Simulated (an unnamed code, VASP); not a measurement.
**BaF2 (Frankdicksonite): VASP beside the unnamed code**

Wanted: the spread between two codes on one cell, functional and k mesh. The cell is taken from a series of VASP runs on this material, whose earlier steps may have relaxed, scaled or displaced it; both programs get it as it stands.

Method: plane waves, with VASP 6.6.1 beside it; relaxation of cell and atoms at LDA and relaxation of cell and atoms at r2SCAN, in the unnamed code.

### 1. Starting point

It takes space group Fm-3m (No. 225, cubic). The conventional cell has a = 6.087 Å, b = 6.087 Å, c = 6.087 Å, α = 90.00°, β = 90.00°, γ = 90.00°. Ba has 8 F at 2.64 Å nearest. Nearest to F lie 4 Ba at 2.64 Å. Farther neighbours and most contacts between anions are not listed.

Structure file:

```xyz
3
Lattice="0.0000 3.0437 3.0437 3.0437 0.0000 3.0437 3.0437 3.0437 0.0000" Properties=species:S:1:pos:R:3 pbc="T T T"
Ba    0.0000    0.0000    0.0000
F     4.5656    4.5656    4.5656
F     1.5219    1.5219    1.5219
```

### 2. VASP: relaxation of cell and atoms, LDA

The relaxed volume is the usual yardstick between codes: its relative difference is about their pressure difference at one cell divided by the bulk modulus.

Lines of VASP's logs that name or quote its potential files are left out.

INCAR

```
SYSTEM = BaF2
PREC = Accurate
ENCUT = 560
EDIFF = 1E-07
NELM = 100
ISMEAR = 0
SIGMA = 0.03
LREAL = .FALSE.
ALGO = Normal
GGA = CA
NBANDS = 18
LORBIT = 11
LWAVE = .FALSE.
LCHARG = .FALSE.
KPAR = 4
IBRION = 2
NSW = 50
ISIF = 3
EDIFFG = -0.002
```

POSCAR

```
BaF2
1.0
    0.0000000000      3.0437198110      3.0437198110
    3.0437198110      0.0000000000      3.0437198110
    3.0437198110      3.0437198110      0.0000000000
Ba F
1 2
Direct
    0.0000000000      0.0000000000      0.0000000000
    0.7500000000      0.7500000000      0.7500000000
    0.2500000000      0.2500000000      0.2500000000
```

KPOINTS

```
Automatic mesh
0
Gamma
6 6 6
0 0 0
```

The projector-augmented-wave data sets are Ba_sv and F (LDA family, release 64).

Command:

```sh
$ mpirun -np 4 vasp_std
```

Numbers of over 12 decimals in the logs are rounded to 6 here.

The program printed:

```text
[banner, memory and clock lines left out]
running    4 mpi-ranks, on    1 nodes
 distrk:  each k-point on    1 cores,    4 groups
 distr:  one band on    1 cores,    1 groups

 POSCAR found type information on POSCAR BaF
 POSCAR found :  2 types and       3 ions
 LDA part: xc-table for (Slater(with rela. corr.)+CA(PZ))
 , standard interpolation
 POSCAR, INCAR and KPOINTS ok, starting setup
 FFT: planning ... GRIDC
 FFT: planning ... GRID_SOFT
 FFT: planning ... GRID
 WAVECAR not read
 entering main loop
       N       E                     dE             d eps       ncg     rms          rms(c)
DAV:   1     0.143831754245E+03    0.14383E+03   -0.13887E+04   576   0.134E+03
DAV:   2    -0.137205996968E+02   -0.15755E+03   -0.15427E+03   722   0.277E+02
DAV:   3    -0.202184034767E+02   -0.64978E+01   -0.64786E+01   714   0.581E+01
DAV:   4    -0.203371111946E+02   -0.11871E+00   -0.11863E+00   734   0.698E+00
DAV:   5    -0.203410430353E+02   -0.39318E-02   -0.39316E-02   722   0.911E-01    0.862E+00
DAV:   6    -0.187073380876E+02    0.16337E+01   -0.73076E+00   602   0.218E+01    0.475E+00
DAV:   7    -0.186574599887E+02    0.49878E-01   -0.31140E-01   632   0.428E+00    0.237E+00
DAV:   8    -0.186256389248E+02    0.31821E-01   -0.51604E-02   654   0.225E+00    0.310E-01
DAV:   9    -0.186265011061E+02   -0.86218E-03   -0.89218E-03   764   0.595E-01    0.121E-01
DAV:  10    -0.186273530093E+02   -0.85190E-03   -0.14659E-03   602   0.279E-01    0.472E-02
DAV:  11    -0.186273107639E+02    0.42245E-04   -0.25672E-04   660   0.120E-01    0.187E-02
DAV:  12    -0.186273167984E+02   -0.60346E-05   -0.41203E-05   648   0.448E-02    0.110E-02
DAV:  13    -0.186273134805E+02    0.33180E-05   -0.13942E-05   680   0.255E-02    0.170E-03
DAV:  14    -0.186273134915E+02   -0.11056E-07   -0.30656E-07   668   0.456E-03
   1 F= -.18627313E+02 E0= -.18627313E+02  d E =-.186273E+02
 curvature:   0.00 expect dE= 0.000E+00 dE for cont linesearch  0.000E+00
 trial: gam= 0.00000 g(F)=  0.193E-50 g(S)=  0.517E-04 ort = 0.000E+00 (trialstep = 0.100E+01)
 search vector abs. value=  0.517E-04
 bond charge predicted
       N       E                     dE             d eps       ncg     rms          rms(c)
DAV:   1    -0.186279046403E+02   -0.59116E-03   -0.11413E-02   584   0.891E-01    0.193E-01
DAV:   2    -0.186273860514E+02    0.51859E-03   -0.27540E-03   592   0.379E-01    0.332E-02
DAV:   3    -0.186273423301E+02    0.43721E-04   -0.10279E-04   644   0.844E-02    0.195E-02
DAV:   4    -0.186273309098E+02    0.11420E-04   -0.56925E-05   802   0.469E-02    0.563E-03
DAV:   5    -0.186273311745E+02   -0.26471E-06   -0.16585E-06   626   0.907E-03    0.348E-03
DAV:   6    -0.186273315187E+02   -0.34419E-06   -0.50411E-07   754   0.566E-03    0.149E-03
DAV:   7    -0.186273315138E+02    0.49208E-08   -0.69527E-08   376   0.213E-03
   2 F= -.18627332E+02 E0= -.18627332E+02  d E =-.180222E-04
 trial-energy change:   -0.000018  1 .order   -0.000019   -0.000052    0.000014
 step:   0.7727(harm=  0.7844)  dis= 0.00000  next Energy=   -18.627333 (dE=-0.196E-04)
 bond charge predicted
       N       E                     dE             d eps       ncg     rms          rms(c)
DAV:   1    -0.186273623958E+02   -0.30877E-04   -0.58889E-04   584   0.202E-01    0.439E-02
DAV:   2    -0.186273356750E+02    0.26721E-04   -0.14197E-04   592   0.861E-02    0.757E-03
DAV:   3    -0.186273334135E+02    0.22615E-05   -0.53306E-06   652   0.192E-02    0.443E-03
DAV:   4    -0.186273328216E+02    0.59188E-06   -0.29117E-06   794   0.106E-02    0.127E-03
DAV:   5    -0.186273328358E+02   -0.14219E-07   -0.90402E-08   380   0.209E-03
   3 F= -.18627333E+02 E0= -.18627333E+02  d E =-.193443E-04
 curvature:  -0.39 expect dE=-0.118E-07 dE for cont linesearch -0.118E-07
 trial: gam= 0.00000 g(F)=  0.870E-51 g(S)=  0.303E-07 ort =-0.125E-05 (trialstep = 0.955E+00)
 search vector abs. value=  0.304E-07
 reached required accuracy - stopping structural energy minimisation
```

From OUTCAR (step 2):

```text
ion  position               nearest neighbor table
   1  0.000  0.000  0.000-   2 2.64   3 2.64   2 2.64   2 2.64   2 2.64   3 2.64   3 2.64   3 2.64

  LATTYP: Found a face centered cubic cell.
 ALAT       =     6.0874396220

 Subroutine GETGRP returns: Found 48 space group operations
 (whereof 48 operations were pure point group operations)

The static configuration has the point symmetry O_h .

 Found     16 irreducible k-points:

   k-points           NKPTS =     16   k-points in BZ     NKDIM =     16   number of bands    NBANDS=     18

   dimension x,y,z NGX =    36 NGY =   36 NGZ =   36
   dimension x,y,z NGXF=    72 NGYF=   72 NGZF=   72

   ENCUT  =  560.0 eV  41.16 Ry    6.42 a.u.   8.31  8.31  8.31*2*pi/ulx,y,z

   NELECT =      24.0000    total number of electrons

 k-points in reciprocal lattice and weights: Automatic mesh
   0.00000000  0.00000000  0.00000000       0.005
   0.16666667  0.00000000  0.00000000       0.037
   0.33333333  0.00000000  0.00000000       0.037
   0.50000000  0.00000000  0.00000000       0.019
   0.16666667  0.16666667  0.00000000       0.028
   0.33333333  0.16666667  0.00000000       0.111
   0.50000000  0.16666667  0.00000000       0.111
  -0.33333333  0.16666667  0.00000000       0.111
  -0.16666667  0.16666667  0.00000000       0.056
[...]
-0.33333333  0.33333333  0.16666667       0.111
  -0.33333333  0.50000000  0.16666667       0.056

 average (electrostatic) potential at core
       1 -35.9554       2 -77.3592       3 -77.3592

 E-fermi :  -2.1065

 k-point     1 :       0.0000    0.0000    0.0000
  band No.  band energies     occupation
    ...
      8      -3.9605      2.00000
      9      -3.9605      2.00000
     10      -2.3462      2.00000
     11      -2.3462      2.00000
     12      -2.3462      2.00000
     13       4.3796      0.00000
     14       7.0284      0.00000
     15       7.0284      0.00000
     16       9.5200      0.00000
     17       9.5200      0.00000
    ...

 k-point     2 :       0.1667    0.0000    0.0000
  band No.  band energies     occupation
    ...
      8      -3.8306      2.00000
      9      -3.6236      2.00000
     10      -2.5511      2.00000
     11      -2.3801      2.00000
     12      -2.3801      2.00000
     13       5.0101      0.00000
     14       7.0128      0.00000
     15       7.0128      0.00000
     16       9.1810      0.00000
     17       9.5439      0.00000
    ...

 k-point     3 :       0.3333    0.0000    0.0000
  band No.  band energies     occupation
    ...
      8      -3.6031      2.00000
      9      -2.9755      2.00000
     10      -2.8385      2.00000
     11      -2.4095      2.00000
     12      -2.4095      2.00000
     13       6.1624      0.00000
     14       7.0147      0.00000
     15       7.0147      0.00000
     16       8.3652      0.00000
     17       9.6367      0.00000
    ...

  Total       -0.0007920     -0.0007920     -0.0007920     -0.0000000      0.0000000      0.0000000
  in kB       -0.0224744     -0.0224744     -0.0224744     -0.0000000      0.0000000      0.0000000
  external PRESSURE =      -0.0224744 kB  Pullay stress =       0.0000000 kB

  energy-cutoff  :      560.00
  volume of cell :       56.46
      direct lattice vectors                 reciprocal lattice vectors
     0.000000000  3.044958238  3.044958238    -0.164205865  0.164205865  0.164205865
     3.044958238 -0.000000000  3.044958238     0.164205865 -0.164205865  0.164205865
     3.044958238  3.044958238 -0.000000000     0.164205865  0.164205865 -0.164205865

 POSITION                                       TOTAL-FORCE (eV/Angst)
 -----------------------------------------------------------------------------------
      0.00000      0.00000      0.00000        -0.000000     -0.000000      0.000000
      4.56744      4.56744      4.56744        -0.000000      0.000000     -0.000000
      1.52248      1.52248      1.52248         0.000000     -0.000000      0.000000
 -----------------------------------------------------------------------------------
    total drift:                                0.000000      0.000000      0.000000

  FREE ENERGIE OF THE ION-ELECTRON SYSTEM (eV)
  ---------------------------------------------------
  free  energy   TOTEN  =       -18.6273328358 eV

  energy  without entropy=      -18.6273328358  energy(sigma->0) =      -18.62733284

 reached required accuracy - stopping structural energy minimisation

 total charge
# of ion       s       p       d       tot
------------------------------------------
    1        1.999   5.639   0.267   7.906
    2        1.724   4.345   0.000   6.069
    3        1.724   4.345   0.000   6.069
--------------------------------------------------
tot          5.448  14.329   0.267  20.044

[... 3 further parts left out ...]
```

CONTCAR:

```
BaF2
   1.00000000000000
     0.0000000000000000    3.0449582384701643    3.0449582384701643
     3.0449582384701643   -0.0000000000000000    3.0449582384701643
     3.0449582384701643    3.0449582384701643   -0.0000000000000000
  Ba              F
     1     2
Direct
     0.0000000000000000    0.0000000000000000    0.0000000000000000
     0.7500000000000000    0.7500000000000000    0.7500000000000000
     0.2500000000000000    0.2500000000000000    0.2500000000000000
```

Harder data sets than Ba_sv exist (the GW ones), and pressures, volumes and forces can shift noticeably with them.

### 3. The unnamed code: relaxation of cell and atoms, LDA

The unnamed code runs on its default PAW (the set named soft_2) files.

The same cell, functional (in two slightly different forms), mesh and smearing now go to the unnamed code, which takes its cutoff from its data sets.

input.yaml

```yaml
crystal:
  lattice:
    - [0.0, 3.043719811, 3.043719811]
    - [3.043719811, 0.0, 3.043719811]
    - [3.043719811, 3.043719811, 0.0]
  atoms:
    - { symbol: Ba, position: [0.0, 0.0, 0.0] }
    - { symbol: F, position: [0.75, 0.75, 0.75] }
    - { symbol: F, position: [0.25, 0.25, 0.25] }
hamiltonian:
  xc: lda
  pseudopotentials: { kind: paw }
kpoints:
  mp_grid: { grid: [6, 6, 6] }
scf:
  occupations: { method: gaussian, width: 0.03 }
relax:
  f_tol: 0.01
  max_steps: 60
  cell: { stress_tol: 0.05 }
output:
  forces: true
  stress: true
```

Command:

```sh
$ dft run input.yaml --threads 4 --pin off --max-ram 9216MiB --backend cpu --events-out ev --progress --plain --runs-dir out
```

The program printed:

```text
Engine: dft, aarch64-unknown-linux-gnu
Pseudopotentials: kind: paw
Pseudopotential: Ba, paw, valence charge 10, recommended cutoff 420 eV (normal), Ba.paw
Pseudopotential: F, paw, valence charge 7, recommended cutoff 420 eV (normal), F.paw
Functional definition: SPW92
  exchange = slater_x
  correlation = pw_c
Crystal: 3 atoms, lattice volume = 56.395 Å³
Basis set: ecut = 420 eV, 1067 PW (Γ)
Bands: 16, of which v1, the nominal top of the filled ones, is band 12 counted from 1 (11 counted from 0)
Symmetry: 48 space group operations
Space group: Fm-3m (ITA 225), of the structure as read, at distance tolerance 3.8e-5 Å
k-points: 16 of 216
Non-local potential: Ba, projectors of the file, l = 0: 3, l = 1: 2, l = 2: 2, l = 3: 2
Non-local potential: F, projectors of the file, l = 0: 2, l = 1: 2, l = 2: 1
PAW form: soft (Blöchl's): semilocal exchange-correlation on the pseudo side does not see the compensation charge
PAW frozen core: Ba, regenerated for the run's functional, and the local potential with it (the file was generated under x = pbe(κ = 0.804, μ = 0.219515), c = pbe(β = 0.066725))
PAW frozen core: F, regenerated for the run's functional, and the local potential with it (the file was generated under x = pbe(κ = 0.804, μ = 0.219515), c = pbe(β = 0.066725))
PAW one-centre angular grid: Ba, 194 points (default); XC on 64 Gauss nodes
PAW one-centre angular grid: F, 110 points (default); XC on 64 Gauss nodes
Initial density: superposition of atomic densities (neutral atoms: chi_scale 0, normalization atom), corrected by the library's trained network
Initial wavefunctions: pseudopotential atomic-orbital guess
Functional: x = slater, c = lda
SCF iter   1: F=—  HF=-7373.377238 eV  |F-HF|=—  |Δ(HF+E_count)|=         —  Δρ=1.66e-2  dr2=1.16e-1  ethr=1.77e-3  ⟨swp⟩=7.6  Hψ=1793  notcnv=0
preconditioner: auto → none  [insulator: Δε(μ)=6.443 eV  Ē_g=16.586 eV  σ=0.030 eV  W_gap=1.00  n_scr=14 (ndim 8)  ℏωp=24.2 eV  f_vac=0.129  D(μ)=0.00/eV (n_scr^D=0)  ε∞_Penn≈3.1]
SCF iter   2: F=—  HF=-7373.356242 eV  |F-HF|=—  |Δ(HF+E_count)|=   2.10e-2  Δρ=1.12e-2  dr2=3.89e-2  ethr=4.84e-4  ⟨swp⟩=2.9  Hψ=642  notcnv=0
SCF iter   3: F=—  HF=-7373.344661 eV  |F-HF|=—  |Δ(HF+E_count)|=   1.16e-2  Δρ=1.45e-3  dr2=5.56e-4  ethr=1.62e-4  ⟨swp⟩=2.5  Hψ=450  notcnv=0
SCF iter   4: F=—  HF=-7373.344506 eV  |F-HF|=—  |Δ(HF+E_count)|=   1.55e-4  Δρ=1.55e-4  dr2=6.01e-6  ethr=2.32e-6  ⟨swp⟩=2.0  Hψ=535  notcnv=0
SCF iter   5: F=—  HF=-7373.344505 eV  |F-HF|=—  |Δ(HF+E_count)|=   7.54e-7  Δρ=1.07e-5  dr2=5.53e-8  ethr=2.50e-8  ⟨swp⟩=2.1  Hψ=429  notcnv=0
SCF iter   6: F=-7373.344505 eV  HF=-7373.344505 eV  |F-HF|=9.94e-10  |Δ(HF+E_count)|=   2.08e-8  Δρ=2.69e-6  dr2=2.16e-9  ethr=2.30e-10  ⟨swp⟩=2.7  Hψ=981  notcnv=0
SCF 1 converged in 6 iterations: F = -7373.344505 eV  dr2 = 2.16e-9
  greatest PAW one-centre occupation: 0.956 electrons in one spin orbital (limit 2), on the Ba atom at site 0 (counted from 0), in its partial waves of l = 0
relax step   1: F+E_penalty+E_count = -7373.34450513 eV  Δ(F+E_penalty+E_count) = +0.000e0 eV  max|allowed force component| = 1.311e-17 eV/Å  Δτ_max = 0.0000 Å  P = -1.453 GPa  Ω = 56.395 Å³  (6 SCF iters, dr2 threshold 1.00e-7 eV, accepted)
[...]
relax step   2: F+E_penalty+E_count = -7373.35044819 eV  Δ(F+E_penalty+E_count) = -5.943e-3 eV  max|allowed force component| = 5.358e-17 eV/Å  Δτ_max = 0.0000 Å  P = +2.013 GPa  Ω = 53.956 Å³  energy of the carried Pulay correction = +9.258e-3 eV  (5 SCF iters, dr2 threshold 3.00e-7 eV, rejected (line search))
[...]
relax step   3: F+E_penalty+E_count = -7373.35343796 eV  Δ(F+E_penalty+E_count) = -8.933e-3 eV  max|allowed force component| = 7.324e-17 eV/Å  Δτ_max = 0.0000 Å  P = -0.053 GPa  Ω = 55.346 Å³  energy of the carried Pulay correction = +3.932e-3 eV  (7 SCF iters, accepted)
[...]
relax step   4: F+E_penalty+E_count = -7373.35359097 eV  Δ(F+E_penalty+E_count) = -1.530e-4 eV  max|allowed force component| = 8.327e-17 eV/Å  Δτ_max = 0.0000 Å  P = +0.001 GPa  Ω = 55.308 Å³  energy of the carried Pulay correction = +4.079e-3 eV  (4 SCF iters, dr2 threshold 6.97e-9 eV, accepted)
[...]
relax step   5: F+E_penalty+E_count = -7373.34998081 eV  Δ(F+E_penalty+E_count) = +3.610e-3 eV  max|allowed force component| = 7.864e-17 eV/Å  Δτ_max = 0.0000 Å  P = -0.127 GPa  Ω = 55.308 Å³  stress off target by 1.27e-1 GPa  SCF on the basis re-selected at this cell (its energy is not comparable with the rows above)  (6 SCF iters)
[...]
relax step   6: F+E_penalty+E_count = -7373.35035162 eV  Δ(F+E_penalty+E_count) = -3.708e-4 eV  max|allowed force component| = 7.941e-17 eV/Å  Δτ_max = 0.0000 Å  P = -0.006 GPa  Ω = 55.219 Å³  energy of the carried Pulay correction = +3.339e-4 eV  (4 SCF iters, dr2 threshold 4.04e-8 eV, accepted)
[...]
relax step   7: F+E_penalty+E_count = -7373.35001144 eV  Δ(F+E_penalty+E_count) = +3.402e-4 eV  max|allowed force component| = 7.556e-17 eV/Å  Δτ_max = 0.0000 Å  P = -0.012 GPa  Ω = 55.219 Å³  stress off target by 1.15e-2 GPa  SCF on the basis re-selected at this cell (its energy is not comparable with the rows above)  (5 SCF iters)
basis re-selected at this cell: Δ(F+E_penalty+E_count) = +3.402e-4 eV, ΔP = -0.006 GPa vs the last step (what re-selecting the basis moved, of the pressure what is left beyond the Pulay correction that the steps carried, after the strain that the cell walked since its last selection, with what the two solves' SCF thresholds leave and, on support functions, any second-order correction that the steps lacked; it is no m [...]
SCF converged after 5 iterations
Free energy (F): -7373.350011 eV
Harris-Foulkes:  -7373.350011 eV  (|F-HF|=0.00e0)
Internal energy: -7373.350011 eV  (E = F + TS)
E sigma→0 (E₀):  -7373.350011 eV
Fermi energy:    6.820734 eV
--- Per-component energies (eV) ---
  E_band       = -91.521983
  E_kinetic    = 582.236383
  E_local      = -1495.852500  (includes V_loc(G=0)·N_el)
  E_nonlocal   = 211.545146
  E_hartree    = 561.956681
  E_xc         = -325.213947
  E_vxc        = -340.786817  (∫ρ·V_xc dr)
  E_paw        = -5432.625170  (= ΣΔE_a)
  E_vpaw       = -172.581641  (= ΣTr[D̂ρ^β])
  E_aug_tail   = 0.004041  (compensation charges beyond the density's cutoff)
  E_ewald      = -1475.909666
  E_core_change = 0.509019  (= ΣΔE_core)
  E_smearing   = -0.000000  (= −TS)
  E_closure    = 0.000000  (closes the sum)
  Σ components = -7373.350011   (vs F -7373.350011, Δ=0.00e0)
--- Forces (eV/Å), atoms counted from 1 ---
  atom   1  Ba    -0.00000000     0.00000000     0.00000000
  atom   2  F     -0.00000000    -0.00000000    -0.00000000
  atom   3  F     -0.00000000     0.00000000     0.00000000
  max |Σ_I F_I| component: 4.16e-17 eV/Å
--- Stress (GPa, compression-positive) ---
       -0.011512       0.000000      -0.000000
        0.000000      -0.011512       0.000000
       -0.000000       0.000000      -0.011512
  P = ⅓ Tr σ = -0.0115 GPa (-0.115 kbar)
--- Relaxed structure (5 steps of the walk, 4 accepted, 2 SCFs on fresh bases) ---
  F+E_penalty+E_count = -7373.35001144 eV   max|allowed force component| = 7.556e-17 eV/Å   (the final SCF, on the basis selected at the relaxed cell)
  cell:  # Å, volume = 55.2186 Å³
    - [0, 3.022400, 3.022400]
    - [3.022400, 0, 3.022400]
    - [3.022400, 3.022400, 0]
  atoms:
    - { symbol: Ba, position: [0, 0, 0] }
    - { symbol: F, position: [0.75, 0.75, 0.75] }
    - { symbol: F, position: [0.25, 0.25, 0.25] }
```

Elapsed: 2.2 s, on 4 threads of Arm Neoverse V1, shared host; peak memory 0.32 GiB.

### 4. Differences

Known differences besides the potentials themselves: the two LDA forms differ slightly; both relaxations stop at a tolerance, which leaves soft axes loose, and VASP keeps its plane-wave basis; the cutoff is 420 eV in the unnamed code and 560 eV in VASP; VASP's log shows a relativistic correction to its local exchange, the unnamed code's none; the unnamed code adds a Pulay correction to the stress that steers its cell, VASP none. Total energies have different zeros and are not compared.

Both answers:

| quantity | unnamed code | VASP | difference |
| --- | --- | --- | --- |
| volume (Å³) | 55.22 | 56.46 | -2.21 % |
| edge a after relaxation, in the typed setting (Å) | 4.274 | 4.306 | -0.74 % |

The walks stopped with -0.01 GPa left in the unnamed code and 0.00 GPa in VASP; each walk ends within a tolerance, so the volume difference is uncertain by about these residues over the bulk modulus, most in soft cells.

A further unnamed-code single point at VASP's end cell gives -1.53 GPa where VASP has 0.00 GPa.

[end of part 1 of 2]

[Lines on the potential files, build, host, timing and source positions are cut from VASP's logs without a mark.]

[Logs are printed without paths, hosts, clocks, repeated set-up lines and the standing remarks that a program may print on its own settings, such as how far it seeks lower states.]

[Hosts, paths, dates, database ids (printed as entryN), source tags and the programs' standing remarks are cut or masked in the printed files.]
